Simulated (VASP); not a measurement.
## MnS: the band gap up a ladder of functionals

Aim: the band gap of MnS at many levels of theory on one cell, with the cost of each. The levels: PBE, LDA, PBEsol, r2SCAN, TB-mBJ, HSE06, LAK, TPSS and HSE03. The start cell is built, not measured: it takes the structure of a Materials Project entry for MnSe (space group 225 there), with some of its atoms replaced by other elements, volume scaled by an estimate. LASPH is on for some levels and off for others; the table marks which.

Calculated with VASP 6.6.1; PBE, spin-polarised from a ferromagnetic start (one magnetic atom a cell); plane waves and PAW (Mn_pv, S), in the first sound run; inputs show where later runs differ.

This is a report of a sequence of runs, with most program output left out.

## 1. Starting point

Before any relaxation, the start is as follows. The structure is cubic, space group Fm-3m (No. 225). The conventional cell has a = 5.360 Å, b = 5.360 Å, c = 5.360 Å, α = 90.00°, β = 90.00°, γ = 90.00°. Nearest to Mn lie 6 S at 2.68 Å. Nearest to S lie 6 Mn at 2.68 Å. It derives from MnSe. it takes the structure of a Materials Project entry for MnSe (space group 225 there), with some of its atoms replaced by other elements, volume scaled by an estimate. Farther neighbours and most contacts between anions are not listed.

Coordinates:

```cif
data_structure
_symmetry_space_group_name_H-M 'P 1'
_symmetry_Int_Tables_number 1
_cell_length_a 3.7899
_cell_length_b 3.7899
_cell_length_c 3.7899
_cell_angle_alpha 60.000
_cell_angle_beta 60.000
_cell_angle_gamma 60.000
_cell_volume 38.49
loop_
_atom_site_label
_atom_site_type_symbol
_atom_site_fract_x
_atom_site_fract_y
_atom_site_fract_z
_atom_site_occupancy
Mn1 Mn 0.00000 0.00000 0.00000 1
S2 S 0.50000 0.50000 0.50000 1
```

## 2. Relaxation of the start cell

Properties are meant for the cell that this level of theory prefers, so cell and atoms are relaxed first (ISIF = 3) until forces and stress are small; EDIFFG sets the threshold. PBE, the usual starting point, adds the gradient of the density.

INCAR

```
SYSTEM = MnS
PREC = Accurate
ENCUT = 400
EDIFF = 1E-06
NELM = 100
ISMEAR = -1
SIGMA = 0.05
LREAL = .FALSE.
ALGO = Normal
GGA = PE
NBANDS = 16
ISPIN = 2
MAGMOM = 4 0
LMAXMIX = 4
LORBIT = 11
LWAVE = .FALSE.
LCHARG = .FALSE.
KPAR = 4
IBRION = 2
NSW = 60
ISIF = 3
EDIFFG = -0.01
```

POSCAR

```
MnS
1.0
    0.0000000000      2.6798720000      2.6798720000
    2.6798720000      0.0000000000      2.6798720000
    2.6798720000      2.6798720000      0.0000000000
Mn S
1 1
Direct
    0.0000000000      0.0000000000      0.0000000000
    0.5000000000      0.5000000000      0.5000000000
```

KPOINTS

```
Automatic mesh
0
Gamma
7 7 7
0 0 0
```

The projector-augmented-wave data sets are Mn_pv and S (PBE family, release 64).

Started as:

```bash
> mpirun -np 4 vasp_std
```

Wall time 13 s (4 MPI ranks of Intel Xeon 6975P-C (Granite Rapids), shared host); peak memory 0.66 GiB.

The cell holds one magnetic atom, so no antiferromagnetic order fits into it. Experiment finds antiferromagnetic order in this phase (below 150 K, arxiv:1108.4537), so this ferromagnetic run describes another state. The k-mesh is coarse for a metal. LASPH is off, so gradient terms of the non-spherical density inside the spheres are left out; for open d or f shells this can shift gaps and moments. After so large a change of volume the plane waves of the start cell no longer fit, so the final stress carries a basis-set error. The run keeps the 48 symmetry operations of its start, so it cannot find a distortion of lower symmetry.

Step by step:

| step | energy less that of the first step (eV) | largest force (eV/Å) | pressure (GPa) | volume (Å³) |
| --- | --- | --- | --- | --- |
| 1 | 0.0000 | 0.0000 | -7.35 | 38.49 |
| 2 | -0.1363 | 0.0000 | -0.98 | 33.78 |
| 3 | -0.1378 | 0.0000 | -0.05 | 33.34 |

| conventional cell, symmetrised | before | after | change |
| --- | --- | --- | --- |
| a (Å) | 5.360 | 5.109 | -4.7 % |
| b (Å) | 5.360 | 5.109 | -4.7 % |
| c (Å) | 5.360 | 5.109 | -4.7 % |
| volume (Å³/atom) | 19.25 | 16.67 | -13.4 % |

Final coordinates:

```
Mn S
1.0
     0.00000    2.55446    2.55446
     2.55446    0.00000    2.55446
     2.55446    2.55446    0.00000
Mn S
1 1
Direct
  0.00000 0.00000 0.00000
  0.50000 0.50000 0.50000
```

Numbers from this step:

| Item | Value |
| --- | --- |
| electrons | 19 |
| bands | 16 |
| irreducible k-points | 20 |
| symmetry operations | 48 |
| free energy (TOTEN) | -14.11 eV |
| energy at zero smearing | -14.11 eV |
| Fermi energy | 7.309 eV |
| pressure | -0.05421 GPa |
| moment of the cell, from the last line of the log | 4.572 μB |
| metallic | yes |
| SCF cycles over all ionic steps | 37 |

Spin moment in the PAW sphere by atom:

| atom | spin moment in the PAW sphere (μB) |
| --- | --- |
| Mn1 | 4.15 |
| S2 | 0.10 |

It ends with forces that vanish by symmetry and a pressure of -0.05 GPa.

## 3. Second relaxation

The basis stayed that of the start cell while the cell moved. A rerun from the cell reached resets it; the error of the finite cutoff stays. The mesh changes with the cell too.

INCAR is that of step 2.

POSCAR

```
MnS
1.0
    0.0000000000      2.5544641168      2.5544641168
    2.5544641168      0.0000000000      2.5544641168
    2.5544641168      2.5544641168      0.0000000000
Mn S
1 1
Direct
    0.0000000000      0.0000000000      0.0000000000
    0.5000000000      0.5000000000      0.5000000000
```

KPOINTS

```
Automatic mesh
0
Gamma
8 8 8
0 0 0
```

Started as:

```bash
> mpirun -np 4 vasp_std
```

It took 5.8 s on 4 MPI ranks; peak memory 0.57 GiB; 21 s of CPU time.

Little changed from the start: no atom moved by 0.005 Å and no cell edge by 0.1 %.

Numbers from this step:

```
irreducible k-points                              : 29
free energy (TOTEN)                               : -14.09 eV
energy at zero smearing                           : -14.09 eV
Fermi energy                                      : 7.268 eV
pressure                                          : -0.006133 GPa
moment of the cell, from the last line of the log : 4.600 μB
SCF cycles over all ionic steps                   : 21
```

It ends with forces that vanish by symmetry and a pressure of -0.01 GPa.

## 4. Bands with PBE

The mesh alone shows little of the dispersion and can miss band extrema, so KPOINTS_OPT adds a path through the symmetry points after the self-consistent cycle.

INCAR

```
SYSTEM = MnS
PREC = Accurate
ENCUT = 400
EDIFF = 1E-06
NELM = 100
ISMEAR = 0
SIGMA = 0.02
LREAL = .FALSE.
ALGO = Normal
GGA = PE
NBANDS = 22
ISPIN = 2
MAGMOM = 4 0
LMAXMIX = 4
LORBIT = 11
LWAVE = .FALSE.
LCHARG = .FALSE.
KPAR = 4
```

POSCAR

```
MnS
1.0
    0.0000000000      2.5558353322      2.5558353322
    2.5558353322      0.0000000000      2.5558353322
    2.5558353322      2.5558353322      0.0000000000
Mn S
1 1
Direct
    0.0000000000      0.0000000000      0.0000000000
    0.5000000000      0.5000000000      0.5000000000
```

KPOINTS

```
Automatic mesh
0
Gamma
5 5 5
0 0 0
```

KPOINTS_OPT

```
Line mode
16
Line-mode
Reciprocal
  0.00000000   0.00000000   0.00000000 GAMMA
  0.50000000   0.00000000   0.50000000 X

  0.50000000   0.00000000   0.50000000 X
  0.50000000   0.25000000   0.75000000 W

  0.50000000   0.25000000   0.75000000 W
  0.37500000   0.37500000   0.75000000 K

  0.37500000   0.37500000   0.75000000 K
  0.00000000   0.00000000   0.00000000 GAMMA

  0.00000000   0.00000000   0.00000000 GAMMA
  0.50000000   0.50000000   0.50000000 L

  0.50000000   0.50000000   0.50000000 L
  0.62500000   0.25000000   0.62500000 U

  0.62500000   0.25000000   0.62500000 U
  0.50000000   0.25000000   0.75000000 W

  0.50000000   0.25000000   0.75000000 W
  0.50000000   0.50000000   0.50000000 L

  0.50000000   0.50000000   0.50000000 L
  0.37500000   0.37500000   0.75000000 K

  0.62500000   0.25000000   0.62500000 U
  0.50000000   0.00000000   0.50000000 X
```

Started as:

```bash
> mpirun -np 4 vasp_std
```

Run time: 12 s. Hardware: 4 MPI ranks; peak memory 0.59 GiB; 44 s of CPU time.

This step gave:

```yaml
scf_cycles: 16
bands: 22
irreducible_k_points: 10
fermi_energy: 7.364 eV
pressure: -0.6152 GPa
moment_of_the_cell_from_the_last_line_of_the_log: 4.552 μB
```

Spin up. The electronic bands at the labelled points (eV, zero at the Fermi level; # counts the bands kept):

| point | #5 | #6 | #7 | #8 | #9 | #10 | #11 | #12 |
| --- | --- | --- | --- | --- | --- | --- | --- | --- |
| Γ | -3.36 | -2.03 | -2.03 | -2.03 | 2.07 | 8.64 | 8.64 | 8.64 |
| 0.47 of the way | -3.24 | -1.99 | -1.99 | -1.53 | 4.19 | 6.44 | 6.64 | 8.94 |
| X | -3.08 | -2.71 | -2.71 | -2.17 | 0.91 | 5.47 | 10.56 | 12.44 |
| 0.53 of the way | -2.71 | -2.66 | -2.50 | -2.11 | 2.37 | 5.93 | 9.11 | 9.36 |
| W | -2.69 | -2.69 | -2.38 | -2.07 | 4.36 | 6.84 | 7.21 | 7.21 |
| 0.53 of the way | -2.77 | -2.56 | -2.22 | -1.77 | 3.34 | 6.39 | 8.15 | 8.18 |
| K | -2.79 | -2.52 | -2.18 | -1.42 | 2.61 | 6.28 | 8.62 | 9.17 |
| 0.53 of the way | -3.01 | -2.30 | -1.91 | 0.15 | 4.65 | 6.52 | 6.64 | 6.95 |
| Γ | -3.36 | -2.03 | -2.03 | -2.03 | 2.07 | 8.64 | 8.64 | 8.64 |
| 0.53 of the way | -3.14 | -2.64 | -0.43 | -0.43 | 3.73 | 7.03 | 7.03 | 7.26 |
| L | -2.86 | -2.46 | 0.53 | 0.53 | 2.78 | 5.35 | 5.35 | 9.10 |
| 0.47 of the way | -2.86 | -2.52 | -0.90 | -0.16 | 3.68 | 5.27 | 6.59 | 8.61 |
| U | -2.79 | -2.52 | -2.18 | -1.42 | 2.61 | 6.28 | 8.62 | 9.17 |
| 0.53 of the way | -2.77 | -2.57 | -2.24 | -1.83 | 3.51 | 6.43 | 7.94 | 8.06 |
| W | -2.69 | -2.69 | -2.38 | -2.07 | 4.36 | 6.84 | 7.21 | 7.21 |
| 0.47 of the way | -2.88 | -2.55 | -1.33 | -0.78 | 4.52 | 4.77 | 7.44 | 8.14 |
| L | -2.86 | -2.46 | 0.53 | 0.53 | 2.78 | 5.35 | 5.35 | 9.10 |
| 0.53 of the way | -2.85 | -2.53 | -1.15 | -0.32 | 3.60 | 5.52 | 6.91 | 8.43 |
| K | -2.79 | -2.52 | -2.18 | -1.42 | 2.61 | 6.28 | 8.62 | 9.17 |
| jump to U | -2.79 | -2.52 | -2.18 | -1.42 | 2.61 | 6.28 | 8.62 | 9.17 |
| 0.53 of the way | -2.73 | -2.67 | -2.49 | -2.16 | 1.45 | 5.65 | 9.94 | 11.17 |
| X | -3.08 | -2.71 | -2.71 | -2.17 | 0.91 | 5.47 | 10.56 | 12.44 |

Of the projections kept (Mn, S), the largest for each band there; the rest of the weight can lie on other orbitals:

| point | #5 | #6 | #7 | #8 | #9 | #10 | #11 | #12 |
| --- | --- | --- | --- | --- | --- | --- | --- | --- |
| Γ | Mn 1.00 | S 0.95 | S 0.95 | S 0.95 | S 0.55 | Mn 1.00 | Mn 1.00 | Mn 1.00 |
| X | Mn 1.00 | Mn 1.00 | Mn 1.00 | Mn 0.95 | Mn 0.89 | Mn 1.00 | S 0.80 | Mn 0.61 |
| W | Mn 0.91 | Mn 0.91 | Mn 0.96 | Mn 0.92 | Mn 0.58 | Mn 0.85 | S 0.60 | S 0.60 |
| K | Mn 1.00 | Mn 0.96 | Mn 0.95 | Mn 0.72 | Mn 0.80 | Mn 0.55 | S 0.79 | Mn 0.73 |
| Γ | Mn 1.00 | S 0.95 | S 0.95 | S 0.95 | S 0.55 | Mn 1.00 | Mn 1.00 | Mn 1.00 |
| L | Mn 1.00 | Mn 0.96 | Mn 0.57 | Mn 0.57 | Mn 0.54 | Mn 1.00 | Mn 1.00 | S 0.51 |

Spin down. The electronic bands at the labelled points (eV, zero at the Fermi level; # counts the bands kept):

| point | #1 | #2 | #3 | #4 | #5 | #6 | #7 |
| --- | --- | --- | --- | --- | --- | --- | --- |
| Γ | -1.83 | -1.83 | -1.83 | 0.08 | 0.08 | 0.08 | 0.16 |
| 0.47 of the way | -4.69 | -2.86 | -2.86 | -0.51 | 0.37 | 1.22 | 1.22 |
| X | -5.99 | -3.45 | -3.45 | -1.14 | 0.63 | 1.42 | 1.42 |
| 0.53 of the way | -5.75 | -4.24 | -4.09 | -0.19 | 0.94 | 1.32 | 1.42 |
| W | -5.14 | -5.14 | -4.49 | 0.85 | 0.85 | 1.10 | 1.42 |
| 0.53 of the way | -5.47 | -5.09 | -3.99 | 0.31 | 1.18 | 1.29 | 1.42 |
| K | -5.57 | -5.16 | -3.65 | 0.05 | 1.27 | 1.43 | 1.43 |
| 0.53 of the way | -4.92 | -3.44 | -3.23 | 0.51 | 0.67 | 0.93 | 1.16 |
| Γ | -1.83 | -1.83 | -1.83 | 0.08 | 0.08 | 0.08 | 0.16 |
| 0.53 of the way | -4.99 | -3.11 | -3.11 | 0.62 | 0.62 | 0.67 | 1.98 |
| L | -6.84 | -3.68 | -3.68 | 1.15 | 1.15 | 1.36 | 3.26 |
| 0.47 of the way | -6.46 | -4.28 | -3.69 | 0.86 | 1.16 | 1.26 | 2.17 |
| U | -5.57 | -5.16 | -3.65 | 0.05 | 1.27 | 1.43 | 1.43 |
| 0.53 of the way | -5.44 | -5.08 | -4.08 | 0.37 | 1.15 | 1.25 | 1.42 |
| W | -5.14 | -5.14 | -4.49 | 0.85 | 0.85 | 1.10 | 1.42 |
| 0.47 of the way | -6.19 | -4.54 | -3.82 | 0.88 | 0.94 | 1.31 | 1.95 |
| L | -6.84 | -3.68 | -3.68 | 1.15 | 1.15 | 1.36 | 3.26 |
| 0.53 of the way | -6.34 | -4.43 | -3.69 | 0.78 | 1.16 | 1.25 | 2.03 |
| K | -5.57 | -5.16 | -3.65 | 0.05 | 1.27 | 1.43 | 1.43 |
| jump to U | -5.57 | -5.16 | -3.65 | 0.05 | 1.27 | 1.43 | 1.43 |
| 0.53 of the way | -5.90 | -4.05 | -3.51 | -0.74 | 0.86 | 1.38 | 1.42 |
| X | -5.99 | -3.45 | -3.45 | -1.14 | 0.63 | 1.42 | 1.42 |

Of the projections kept (Mn, S), the largest for each band there; the rest of the weight can lie on other orbitals:

| point | #1 | #2 | #3 | #4 | #5 | #6 | #7 |
| --- | --- | --- | --- | --- | --- | --- | --- |
| Γ | S 0.96 | S 0.96 | S 0.96 | Mn 1.00 | Mn 1.00 | Mn 1.00 | Mn 1.00 |
| X | S 0.83 | S 0.90 | S 0.90 | Mn 1.00 | Mn 1.00 | Mn 1.00 | Mn 1.00 |
| W | S 0.80 | S 0.80 | S 0.69 | Mn 0.94 | Mn 0.94 | Mn 1.00 | Mn 1.00 |
| K | S 0.81 | S 0.72 | S 0.75 | Mn 0.95 | Mn 1.00 | Mn 0.98 | Mn 0.98 |
| Γ | S 0.96 | S 0.96 | S 0.96 | Mn 1.00 | Mn 1.00 | Mn 1.00 | Mn 1.00 |
| L | S 0.66 | S 0.62 | S 0.62 | Mn 1.00 | Mn 1.00 | Mn 0.97 | Mn 0.78 |

There is no gap at this level.

Spin up: of the bands kept, 2 cross the Fermi level on this path. Spin down: of the bands kept, 1 crosses the Fermi level on this path.

## 5. Bands with LDA

This step: LDA, spin-polarised from a ferromagnetic start (one magnetic atom a cell); plane waves and PAW (Mn_pv, S) (VASP 6.6.1).

LDA, the lowest rung, knows the local density alone.

Changes to INCAR since step 4:

```diff
@@ -9,3 +9,3 @@
 ALGO = Normal
-GGA = PE
+GGA = CA
 NBANDS = 22
```

POSCAR is that of step 4.

KPOINTS is that of step 4.

KPOINTS_OPT is that of step 4.

Started as:

```bash
> mpirun -np 4 vasp_std
```

It took 10 s on 4 MPI ranks; peak memory 0.58 GiB.

The PAW data sets were made with PBE, though LDA sets exist; this is a small mismatch. At this level the cell is under a tension of 12.6 GPa, so at these settings it is away from equilibrium.

This step gave:

| Quantity | Value |
| --- | --- |
| SCF cycles | 14 |
| free energy (TOTEN) | -15.19 eV |
| Fermi energy | 6.878 eV |
| pressure | -12.61 GPa |
| moment of the cell, from the last line of the log | 4.168 μB |

Spin up. Electronic bands along the path, in eV, zero at the Fermi level; # counts the bands kept:

| point | #5 | #6 | #7 | #8 | #9 | #10 | #11 | #12 |
| --- | --- | --- | --- | --- | --- | --- | --- | --- |
| Γ | -2.93 | -1.89 | -1.89 | -1.89 | 2.22 | 8.90 | 8.90 | 8.90 |
| 0.47 of the way | -2.79 | -1.65 | -1.65 | -1.17 | 4.41 | 6.67 | 6.77 | 9.14 |
| X | -2.63 | -2.20 | -2.20 | -1.72 | 1.14 | 5.73 | 10.62 | 12.57 |
| 0.53 of the way | -2.20 | -2.17 | -2.08 | -1.69 | 2.59 | 6.16 | 9.23 | 9.56 |
| W | -2.24 | -2.20 | -1.92 | -1.69 | 4.58 | 7.03 | 7.38 | 7.38 |
| 0.53 of the way | -2.28 | -2.08 | -1.79 | -1.41 | 3.56 | 6.58 | 8.32 | 8.35 |
| K | -2.29 | -2.04 | -1.75 | -1.08 | 2.84 | 6.47 | 8.75 | 9.38 |
| 0.53 of the way | -2.54 | -1.89 | -1.57 | 0.44 | 4.80 | 6.71 | 6.85 | 7.18 |
| Γ | -2.93 | -1.89 | -1.89 | -1.89 | 2.22 | 8.90 | 8.90 | 8.90 |
| 0.53 of the way | -2.66 | -2.22 | -0.15 | -0.15 | 3.89 | 7.26 | 7.26 | 7.42 |
| L | -2.37 | -1.98 | 0.84 | 0.84 | 2.92 | 5.56 | 5.56 | 9.26 |
| 0.47 of the way | -2.36 | -2.05 | -0.54 | 0.16 | 3.87 | 5.45 | 6.80 | 8.76 |
| U | -2.29 | -2.04 | -1.75 | -1.08 | 2.84 | 6.47 | 8.75 | 9.38 |
| 0.53 of the way | -2.27 | -2.09 | -1.80 | -1.47 | 3.74 | 6.62 | 8.15 | 8.21 |
| W | -2.24 | -2.20 | -1.92 | -1.69 | 4.58 | 7.03 | 7.38 | 7.38 |
| 0.47 of the way | -2.38 | -2.08 | -0.95 | -0.45 | 4.74 | 4.94 | 7.64 | 8.30 |
| L | -2.37 | -1.98 | 0.84 | 0.84 | 2.92 | 5.56 | 5.56 | 9.26 |
| 0.53 of the way | -2.36 | -2.06 | -0.78 | 0.01 | 3.80 | 5.69 | 7.12 | 8.58 |
| K | -2.29 | -2.04 | -1.75 | -1.08 | 2.84 | 6.47 | 8.75 | 9.38 |
| jump to U | -2.29 | -2.04 | -1.75 | -1.08 | 2.84 | 6.47 | 8.75 | 9.38 |
| 0.53 of the way | -2.22 | -2.16 | -2.12 | -1.71 | 1.68 | 5.89 | 10.03 | 11.36 |
| X | -2.63 | -2.20 | -2.20 | -1.72 | 1.14 | 5.73 | 10.62 | 12.57 |

Of the projections kept (Mn, S), the largest for each band there; the rest of the weight can lie on other orbitals:

| point | #5 | #6 | #7 | #8 | #9 | #10 | #11 | #12 |
| --- | --- | --- | --- | --- | --- | --- | --- | --- |
| Γ | Mn 1.00 | S 0.95 | S 0.95 | S 0.95 | S 0.55 | Mn 1.00 | Mn 1.00 | Mn 1.00 |
| X | Mn 1.00 | Mn 1.00 | Mn 1.00 | Mn 0.96 | Mn 0.89 | Mn 1.00 | S 0.80 | Mn 0.61 |
| W | Mn 0.92 | Mn 1.00 | Mn 0.96 | Mn 0.94 | Mn 0.59 | Mn 0.84 | S 0.59 | S 0.59 |
| K | Mn 1.00 | Mn 0.96 | Mn 0.95 | Mn 0.76 | Mn 0.80 | Mn 0.56 | S 0.79 | Mn 0.73 |
| Γ | Mn 1.00 | S 0.95 | S 0.95 | S 0.95 | S 0.55 | Mn 1.00 | Mn 1.00 | Mn 1.00 |
| L | Mn 1.00 | Mn 0.96 | Mn 0.60 | Mn 0.60 | Mn 0.54 | Mn 1.00 | Mn 1.00 | S 0.52 |

Spin down. The electronic bands at the labelled points (eV, zero at the Fermi level; # counts the bands kept):

| point | #1 | #2 | #3 | #4 | #5 | #6 | #7 |
| --- | --- | --- | --- | --- | --- | --- | --- |
| Γ | -1.68 | -1.68 | -1.68 | -0.12 | -0.12 | -0.12 | 0.00 |
| 0.47 of the way | -4.60 | -2.74 | -2.74 | -0.66 | 0.20 | 1.02 | 1.02 |
| X | -5.84 | -3.30 | -3.30 | -1.27 | 0.45 | 1.17 | 1.17 |
| 0.53 of the way | -5.60 | -4.12 | -3.98 | -0.32 | 0.77 | 1.09 | 1.18 |
| W | -5.01 | -5.01 | -4.41 | 0.66 | 0.66 | 0.93 | 1.18 |
| 0.53 of the way | -5.33 | -4.99 | -3.89 | 0.14 | 0.95 | 1.13 | 1.19 |
| K | -5.43 | -5.06 | -3.54 | -0.11 | 1.03 | 1.20 | 1.24 |
| 0.53 of the way | -4.83 | -3.34 | -3.16 | 0.30 | 0.50 | 0.79 | 0.95 |
| Γ | -1.68 | -1.68 | -1.68 | -0.12 | -0.12 | -0.12 | 0.00 |
| 0.53 of the way | -4.90 | -3.03 | -3.03 | 0.41 | 0.41 | 0.49 | 1.89 |
| L | -6.76 | -3.62 | -3.62 | 0.92 | 0.92 | 1.14 | 3.15 |
| 0.47 of the way | -6.37 | -4.18 | -3.61 | 0.65 | 0.92 | 1.04 | 2.03 |
| U | -5.43 | -5.06 | -3.54 | -0.11 | 1.03 | 1.20 | 1.24 |
| 0.53 of the way | -5.31 | -4.97 | -3.98 | 0.20 | 0.93 | 1.09 | 1.18 |
| W | -5.01 | -5.01 | -4.41 | 0.66 | 0.66 | 0.93 | 1.18 |
| 0.47 of the way | -6.09 | -4.43 | -3.73 | 0.67 | 0.73 | 1.08 | 1.79 |
| L | -6.76 | -3.62 | -3.62 | 0.92 | 0.92 | 1.14 | 3.15 |
| 0.53 of the way | -6.25 | -4.32 | -3.61 | 0.58 | 0.93 | 1.03 | 1.87 |
| K | -5.43 | -5.06 | -3.54 | -0.11 | 1.03 | 1.20 | 1.24 |
| jump to U | -5.43 | -5.06 | -3.54 | -0.11 | 1.03 | 1.20 | 1.24 |
| 0.53 of the way | -5.75 | -3.93 | -3.38 | -0.86 | 0.70 | 1.14 | 1.18 |
| X | -5.84 | -3.30 | -3.30 | -1.27 | 0.45 | 1.17 | 1.17 |

Of the projections kept (Mn, S), the largest for each band there; the rest of the weight can lie on other orbitals:

| point | #1 | #2 | #3 | #4 | #5 | #6 | #7 |
| --- | --- | --- | --- | --- | --- | --- | --- |
| Γ | S 0.96 | S 0.96 | S 0.96 | Mn 1.00 | Mn 1.00 | Mn 1.00 | Mn 1.00 |
| X | S 0.82 | S 0.89 | S 0.89 | Mn 1.00 | Mn 1.00 | Mn 1.00 | Mn 1.00 |
| W | S 0.78 | S 0.78 | S 0.67 | Mn 0.94 | Mn 0.94 | Mn 1.00 | Mn 1.00 |
| K | S 0.79 | S 0.70 | S 0.72 | Mn 0.95 | Mn 1.00 | Mn 0.97 | Mn 0.98 |
| Γ | S 0.96 | S 0.96 | S 0.96 | Mn 1.00 | Mn 1.00 | Mn 1.00 | Mn 1.00 |
| L | S 0.64 | S 0.59 | S 0.59 | Mn 1.00 | Mn 1.00 | Mn 0.97 | Mn 0.77 |

Spin moment in the PAW sphere by atom:

| atom | spin moment in the PAW sphere (μB) |
| --- | --- |
| Mn1 | 3.83 |
| S2 | 0.06 |

There is no gap at this level.

(Continued in part 2 of 3.)

[Lines on the potential files, build, host, timing and source positions are cut from VASP's logs without a mark.]

[Logs are printed without paths, hosts, clocks, repeated set-up lines and the standing remarks that a program may print on its own settings, such as how far it seeks lower states.]

[Hosts, paths, dates, database ids (printed as entryN), source tags and the programs' standing remarks are cut or masked in the printed files.]

[A measured line is paired with the nearest computed mode of its activity, which favours agreement.]

[In band tables of VASP the shares of atoms and orbitals are scaled to a sum of 1 inside the atoms' spheres.]
